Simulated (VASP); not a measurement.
# MgTl (Pm-3m) in VASP: a series of runs

Runs on MgTl. Level: r2SCAN. Tasks: relaxation of the atoms.

Program: VASP 6.6.1. These are calculated values, not measurements. Logs are shortened: lines on timing, memory, paths and dates and some standing lists are left out, and cuts for length are marked.

**1. The cell of the first run**

It takes space group Pm-3m (No. 221, cubic). The conventional cell has a = 3.631 Å, b = 3.631 Å, c = 3.631 Å, α = 90.00°, β = 90.00°, γ = 90.00°. Within 4.1 Å of Mg (site symmetry m-3m) lie 8 Tl at 3.14 Å and 6 Mg at 3.63 Å. Within 4.1 Å of Tl (site symmetry m-3m) lie 8 Mg at 3.14 Å and 6 Tl at 3.63 Å.

**2. Relaxation of the atoms, r2SCAN**

File POSCAR:

```
MgTl
1.0
    3.6308506700      0.0000000000      0.0000000000
    0.0000000000      3.6308506700      0.0000000000
    0.0000000000      0.0000000000      3.6308506700
Mg Tl
1 1
Direct
    0.0000000000      0.0000000000      0.0000000000
    0.5000000000      0.5000000000      0.5000000000
```

File INCAR.step1:

```
PREC = Accurate
ENCUT = 520
ISMEAR = -1
SIGMA = 0.1
LREAL = F
LASPH = T
NELM = 80
GGA = PE
ALGO = Normal
EDIFF = 1E-4
LWAVE = T
LCHARG = F
```

File INCAR.step2:

```
PREC = Accurate
ENCUT = 520
EDIFF = 1E-6
ISMEAR = -1
SIGMA = 0.1
LREAL = F
LASPH = T
NELM = 80
ALGO = Normal
ISIF = 2
LWAVE = F
LCHARG = F
METAGGA = R2SCAN
LMIXTAU = T
IBRION = 2
NSW = 50
EDIFFG = -0.01
ISTART = 1
```

File KPOINTS:

```
regular mesh
0
Gamma
  9 9 9
```

Potentials or basis: VASP PAW PBE potentials, release 64 (Mg, Tl_d).

The run is started by

```bash
$ cat potpaw_PBE.64/Mg/POTCAR potpaw_PBE.64/Tl_d/POTCAR > POTCAR
$ cp INCAR.step1 INCAR
$ mpirun -np 1 vasp_std > vasp.out
$ cp INCAR.step2 INCAR
$ mpirun -np 1 vasp_std > vasp.out
```

OUTCAR:

```text
PREC = Accurate
   ENCUT = 520
   EDIFF = 1E-6
   ISMEAR = -1
   LREAL = F
   LASPH = T
   NELM = 80
   ISIF = 2
   METAGGA = R2SCAN
   IBRION = 2
   NSW = 50
   EDIFFG = -0.01
   ISTART = 1

 ion  position               nearest neighbor table
   1  0.000  0.000  0.000-   2 3.14   2 3.14   2 3.14   2 3.14   2 3.14   2 3.14   2 3.14   2 3.14

   2  0.500  0.500  0.500-   1 3.14   1 3.14   1 3.14   1 3.14   1 3.14   1 3.14   1 3.14   1 3.14

  LATTYP: Found a simple cubic cell.
 ALAT       =     3.6308506700

  Lattice vectors:

 A1 = (   3.6308506700,   0.0000000000,   0.0000000000)
 A2 = (   0.0000000000,   3.6308506700,   0.0000000000)
 A3 = (   0.0000000000,   0.0000000000,   3.6308506700)

Analysis of symmetry for initial positions (statically):
=====================================================================
 Subroutine PRICEL returns:
 Original cell was already a primitive cell.

 Routine SETGRP: Setting up the symmetry group for a
 simple cubic supercell.

 Subroutine GETGRP returns: Found 48 space group operations
 (whereof 48 operations were pure point group operations)
 out of a pool of 48 trial point group operations.

The static configuration has the point symmetry O_h .

Analysis of symmetry for dynamics (positions and initial velocities):
=====================================================================
 Subroutine PRICEL returns:
 Original cell was already a primitive cell.

 Routine SETGRP: Setting up the symmetry group for a
 simple cubic supercell.

 Subroutine GETGRP returns: Found 48 space group operations
 (whereof 48 operations were pure point group operations)
 out of a pool of 48 trial point group operations.

The dynamic configuration has the point symmetry O_h .

 Subroutine INISYM returns: Found 48 space group operations
 (whereof 48 operations are pure point group operations),
 and found     1 'primitive' translations

----------------------------------------------------------------------------------------

                                     Primitive cell

  volume of cell :      47.8658

  direct lattice vectors                    reciprocal lattice vectors
     3.630850670  0.000000000  0.000000000     0.275417551  0.000000000  0.000000000
     0.000000000  3.630850670  0.000000000     0.000000000  0.275417551  0.000000000
     0.000000000  0.000000000  3.630850670     0.000000000  0.000000000  0.275417551

  length of vectors
     3.630850670  3.630850670  3.630850670     0.275417551  0.275417551  0.275417551

  position of ions in fractional coordinates (direct lattice)
     0.000000000  0.000000000  0.000000000
     0.500000000  0.500000000  0.500000000

  ion indices of the primitive-cell ions
   primitive index   ion index
                 1           1
                 2           2

----------------------------------------------------------------------------------------

 KPOINTS: regular mesh

Automatic generation of k-mesh.
 Grid dimensions read from file:
 generate k-points for:    9    9    9

 Generating k-lattice:

  Cartesian coordinates                     Fractional coordinates (reciprocal lattice)
     0.030601950  0.000000000  0.000000000     0.111111111  0.000000000  0.000000000
     0.000000000  0.030601950  0.000000000     0.000000000  0.111111111  0.000000000
     0.000000000  0.000000000  0.030601950     0.000000000  0.000000000  0.111111111

  Length of vectors
     0.030601950  0.030601950  0.030601950

  Shift w.r.t. Gamma in fractional coordinates (k-lattice)
     0.000000000  0.000000000  0.000000000

 Subroutine IBZKPT returns following result:
 ===========================================

 Found     35 irreducible k-points:

 Following reciprocal coordinates:
            Coordinates               Weight
  0.000000  0.000000  0.000000      1.000000
  0.111111  0.000000  0.000000      6.000000
  0.222222  0.000000  0.000000      6.000000
  0.333333  0.000000  0.000000      6.000000
  0.444444  0.000000  0.000000      6.000000
  0.111111  0.111111  0.000000     12.000000
[... 16 lines left out ...]
  0.333333  0.333333  0.111111     24.000000
  0.444444  0.333333  0.111111     48.000000
 [... further k-points ...]
   k-points           NKPTS =     35   k-points in BZ     NKDIM =     35   number of bands    NBANDS=     11
   number of dos      NEDOS =    301   number of ions     NIONS =      2
   total plane-waves  NPLWV =  21952
   dimension x,y,z NGX =    28 NGY =   28 NGZ =   28
   dimension x,y,z NGXF=    56 NGYF=   56 NGZF=   56
   ions per type =               1   1
   NGX,Y,Z   is equivalent  to a cutoff of  12.82, 12.82, 12.82 a.u.
   NGXF,Y,Z  is equivalent  to a cutoff of  25.64, 25.64, 25.64 a.u.
 SYSTEM =  unknown system
   PREC   = accura    normal or accurate (medium, high low for compatibility)
   ISTART =      1    job   : 0-new  1-cont  2-samecut
   ICHARG =      0    charge: 1-file 2-atom 10-const
   ISPIN  =      1    spin polarized calculation?
   LNONCOLLINEAR =      F non collinear calculations
   LSORBIT =      F    spin-orbit coupling
   LASPH  =      T    aspherical Exc in radial PAW
   ENCUT  =  520.0 eV  38.22 Ry    6.18 a.u.   6.75  6.75  6.75*2*pi/ulx,y,z
   NELM   =     80;   NELMIN=  2; NELMDL=  0     # of ELM steps
   EDIFF  = 0.1E-05   stopping-criterion for ELM
   LREAL  =      F    real-space projection
   EDIFFG = -.1E-01   stopping-criterion for IOM
   NSW    =     50    number of steps for IOM
   IBRION =      2    ionic relax: 0-MD 1-quasi-New 2-CG
   NFREE  =      1    steps in history (QN), initial steepest desc. (CG)
   ISIF   =      2    stress and relaxation
   ISYM   =      2    0-nonsym 1-usesym 2-fastsym
   POTIM  = 0.5000    time-step for ionic-motion
   TEBEG  =    0.0;   TEEND  =   0.0 temperature during run
   PSTRESS=    0.0 pullay stress
   NELECT =      15.0000    total number of electrons
   NUPDOWN=      -1.0000    fix difference up-down
   EMIN   =  10.00;   EMAX   =-10.00  energy-range for DOS
   EFERMI =   0.00;   METHOD = LEGACY
   ISMEAR =    -1;   SIGMA  =   0.10  broadening in eV -4-tet -1-fermi 0-gaus
   EFERMI_NEDOS =   21; number of points for ismear=-14 and -15
   IALGO  =     38    algorithm
   IMIX   =      4    mixing-type and parameters
     AMIX     =   0.40;   BMIX     =  1.00
     AMIX_MAG =   1.60;   BMIX_MAG =  1.00
  volume/ion in A,a.u.               =      23.93       161.51
  Fermi-wavevector in a.u.,A,eV,Ry     =   1.111980  2.101337 16.823589  1.236499
  Thomas-Fermi vector in A             =   2.248549
   LORBIT       =      0    0 simple, 1 ext, 2 COOP (PROOUT), +10 PAW based schemes
   METAGGA = R2SCAN    functional components
   LHFCALC =     F    Hartree Fock is set to
   AEXX    =    0.0000 exact exchange contribution
   IVDW    =     0    specifies the selected vdW correction
   LEPSILON=     F    determine dielectric tensor
   LRPA    =     F    only Hartree local field effects (RPA)
 conjugate gradient relaxation of ions
 non-spin polarized calculation
  energy-cutoff  :      520.00
  volume of cell :       47.87
 maximum number of plane-waves:      1310
 NGX is ok and might be reduce to    28
   NGX = 13   NGY = 13   NGZ = 13

 number of electron      14.9999994 magnetization

 Free energy of the ion-electron system (eV)
  ---------------------------------------------------
  ext. energy  EPLUGINS =         0.00000000
  ---------------------------------------------------
  free energy    TOTEN  =       -57.41340113 eV

  energy without entropy =      -57.38950463  energy(sigma->0) =      -57.40145288

 E-fermi :   5.6360     XC(G=0): -10.5262

 val. band max:        5.5710534626   @ k =   0.4444   0.3333   0.3333
 cond. band min:       5.6654573691   @ k =   0.2222   0.2222   0.2222
 fundamental gap:      0.0944039065
 Fermi energy:         5.6359590810

 k-point     1 :       0.0000    0.0000    0.0000
  band No.  band energies     occupation
      1      -6.7206      2.00000
      2      -6.7206      2.00000
      3      -6.3450      2.00000
      4      -6.3450      2.00000
      5      -6.3450      2.00000
      6      -4.5848      2.00000
      7       8.1592      0.00000
      8       8.1592      0.00000
      9       8.1592      0.00000
     10       9.6199      0.00000
     11      11.1168      0.00000

 k-point     2 :       0.1111    0.0000    0.0000
  band No.  band energies     occupation
      1      -6.7161      2.00000
      2      -6.6847      2.00000
      3      -6.3620      2.00000
      4      -6.3620      2.00000
      5      -6.3432      2.00000
      6      -4.4309      2.00000
      7       6.4107      0.00086
      8       8.3332      0.00000
      9       8.3332      0.00000
     10      10.1880      0.00000
     11      11.1864      0.00000

 k-point     3 :       0.2222    0.0000    0.0000
  band No.  band energies     occupation
      1      -6.7045      2.00000
      2      -6.5993      2.00000
      3      -6.4045      2.00000
      4      -6.4045      2.00000
      5      -6.3386      2.00000
      6      -3.9654      2.00000
      7       4.1494      2.00000
      8       8.8341      0.00000
      9       8.8341      0.00000
     10      10.6228      0.00000
     11      11.3856      0.00000

 k-point     4 :       0.3333    0.0000    0.0000
  band No.  band energies     occupation
      1      -6.6913      2.00000
      2      -6.5109      2.00000
      3      -6.4521      2.00000
      4      -6.4521      2.00000
      5      -6.3335      2.00000
      6      -3.2111      2.00000
      7       2.1379      2.00000
      8       9.5866      0.00000
      9       9.5866      0.00000
     10      11.2117      0.00000
     11      11.6704      0.00000
[... 239 lines left out ...]
 k-point    22 :       0.4444    0.2222    0.1111
  band No.  band energies     occupation
      1      -6.5881      2.00000
      2      -6.5676      2.00000
      3      -6.5028      2.00000
      4      -6.4105      2.00000
      5      -6.3362      2.00000
      6      -1.6933      2.00000
      7       1.5171      2.00000
      8       6.4695      0.00048
      9       9.0172      0.00000
     10       9.4817      0.00000
     11      11.5713      0.00000

 k-point    23 :       0.3333    0.3333    0.1111
  band No.  band energies     occupation
      1      -6.6228      2.00000
      2      -6.5437      2.00000
      3      -6.4645      2.00000
      4      -6.4614      2.00000
      5      -6.3024      2.00000
      6      -1.7819      2.00000
      7       3.5989      2.00000
      8       3.7940      2.00000
      9       8.5671      0.00000
     10       9.3716      0.00000
     11      13.3699      0.00000

 k-point    24 :       0.4444    0.3333    0.1111
  band No.  band energies     occupation
      1      -6.6688      2.00000
      2      -6.5291      2.00000
      3      -6.4950      2.00000
      4      -6.4581      2.00000
      5      -6.2333      2.00000
      6      -1.0231      2.00000
      7       2.2721      2.00000
      8       4.4700      1.99998
      9       7.3345      0.00000
     10      10.1903      0.00000
     11      12.2050      0.00000

 [... further k-points ...]
[... 5 lines left out ...]
  --------------------------------------------------------------------------------------
  -------------------------------------------------------------------------------------
  Total       -0.0777327     -0.0777327     -0.0777327      0.0000000      0.0000000      0.0000000
  in kB       -2.6018918     -2.6018918     -2.6018918      0.0000000      0.0000000      0.0000000
  external PRESSURE =      -2.6018918 kB  Pullay stress =       0.0000000 kB

 VOLUME and BASIS-vectors are now :
 -----------------------------------------------------------------------------
  energy-cutoff  :      520.00
  volume of cell :       47.87
      direct lattice vectors                 reciprocal lattice vectors
     3.630850670  0.000000000  0.000000000     0.275417551  0.000000000  0.000000000
     0.000000000  3.630850670  0.000000000     0.000000000  0.275417551  0.000000000
     0.000000000  0.000000000  3.630850670     0.000000000  0.000000000  0.275417551

 POSITION                                       TOTAL-FORCE (eV/Angst)
 -----------------------------------------------------------------------------------
      0.00000      0.00000      0.00000         0.000000      0.000000      0.000000
      1.81543      1.81543      1.81543         0.000000      0.000000      0.000000
 -----------------------------------------------------------------------------------
    total drift:                                0.000000      0.000000      0.000000

  FREE ENERGIE OF THE ION-ELECTRON SYSTEM (eV)
  ---------------------------------------------------
  free  energy   TOTEN  =       -57.4134011295 eV

  energy  without entropy=      -57.3895046333  energy(sigma->0) =      -57.40145288

 reached required accuracy - stopping structural energy minimisation
```

Wall time 28 s (1 thread of Intel Xeon 6975P-C (Granite Rapids), shared host); peak memory 0.17 GiB.

What came out:

```yaml
Free_energy: -57.4134 eV
Pressure_after_relaxing: -0.3 GPa
Band_gap_on_the_k_mesh: zero (an odd number of electrons rules out a gap without spin polarisation)
```

Final structure:
```
Mg Tl
1.0
     3.63085    0.00000    0.00000
     0.00000    3.63085    0.00000
     0.00000    0.00000    3.63085
Mg Tl
1 1
Direct
  0.00000 0.00000 0.00000
  0.50000 0.50000 0.50000
```

Levels at points of the mesh, in eV from the Fermi level:
```tsv
k point	band 4	band 5	band 6	band 7	band 8	band 9	band 10	band 11
(0.00, 0.00, 0.00)	-11.98	-11.98	-10.22	2.52	2.52	2.52	3.98	5.48
```

Caveat: the relaxation stopped at its first step, so nothing moved; the PAW data sets were made with another functional, which shifts forces and pressure a little; spin-orbit coupling is left out, which moves the levels of the heavy elements.

**3. Relaxation of the atoms, r2SCAN**

This run uses another cell than the first one, of 24.41 Å³/atom.

File POSCAR:

```
MgTl
1.0
    3.6548967400      0.0000000000      0.0000000000
    0.0000000000      3.6548967400      0.0000000000
    0.0000000000      0.0000000000      3.6548967400
Mg Tl
1 1
Direct
    0.0000000000      0.0000000000      0.0000000000
    0.5000000000      0.5000000000      0.5000000000
```

File INCAR.step1:

```
ALGO = Normal ; EDIFF = 1E-4
ENCUT = 520 ; GGA = PE
ISMEAR = -1 ; LASPH = True
LCHARG = False ; LREAL = False
LWAVE = True ; NELM = 60
PREC = Accurate ; SIGMA = 0.1
```

File INCAR.step2:

```
ALGO = Normal ; EDIFF = 1E-6
EDIFFG = -0.01 ; ENCUT = 520
IBRION = 2 ; ISIF = 2
ISMEAR = -1 ; ISTART = 1
LASPH = True ; LCHARG = False
LMIXTAU = True ; LREAL = False
LWAVE = False ; METAGGA = R2SCAN
NELM = 60 ; NSW = 50
PREC = Accurate ; SIGMA = 0.1
```

File KPOINTS:

```
k-points
0
Gamma
  9 9 9
```

Potentials or basis: VASP PAW PBE potentials, release 64 (Mg, Tl_d).

The run is started by

```bash
$ cat potpaw_PBE.64/Mg/POTCAR potpaw_PBE.64/Tl_d/POTCAR > POTCAR
$ cp INCAR.step1 INCAR
$ mpirun -np 1 vasp_std > vasp.out
$ cp INCAR.step2 INCAR
$ mpirun -np 1 vasp_std > vasp.out
```

Wall time 25 s (1 thread of Intel Xeon 6975P-C (Granite Rapids), shared host); peak memory 0.17 GiB.

Results (log left out):

```
Free energy             : -57.4098 eV
Pressure after relaxing : -1.0 GPa
Band gap on the k mesh  : zero (an odd number of electrons rules out a gap without spin polarisation)
```

Final structure:
```
Mg Tl
1.0
     3.65490    0.00000    0.00000
     0.00000    3.65490    0.00000
     0.00000    0.00000    3.65490
Mg Tl
1 1
Direct
  0.00000 0.00000 0.00000
  0.50000 0.50000 0.50000
```

Levels at points of the mesh, in eV from the Fermi level:
```csv
k point,band 5,band 6,band 7,band 8,band 9,band 10
"(0.00, 0.00, 0.00)",-11.95,-10.09,2.50,2.50,2.50,3.81
```

Caveat: the relaxation stopped at its first step, so nothing moved; the PAW data sets were made with another functional, which shifts forces and pressure a little; spin-orbit coupling is left out, which moves the levels of the heavy elements.

The gap in the log of VASP goes by the Fermi energy; the results here count the filled bands.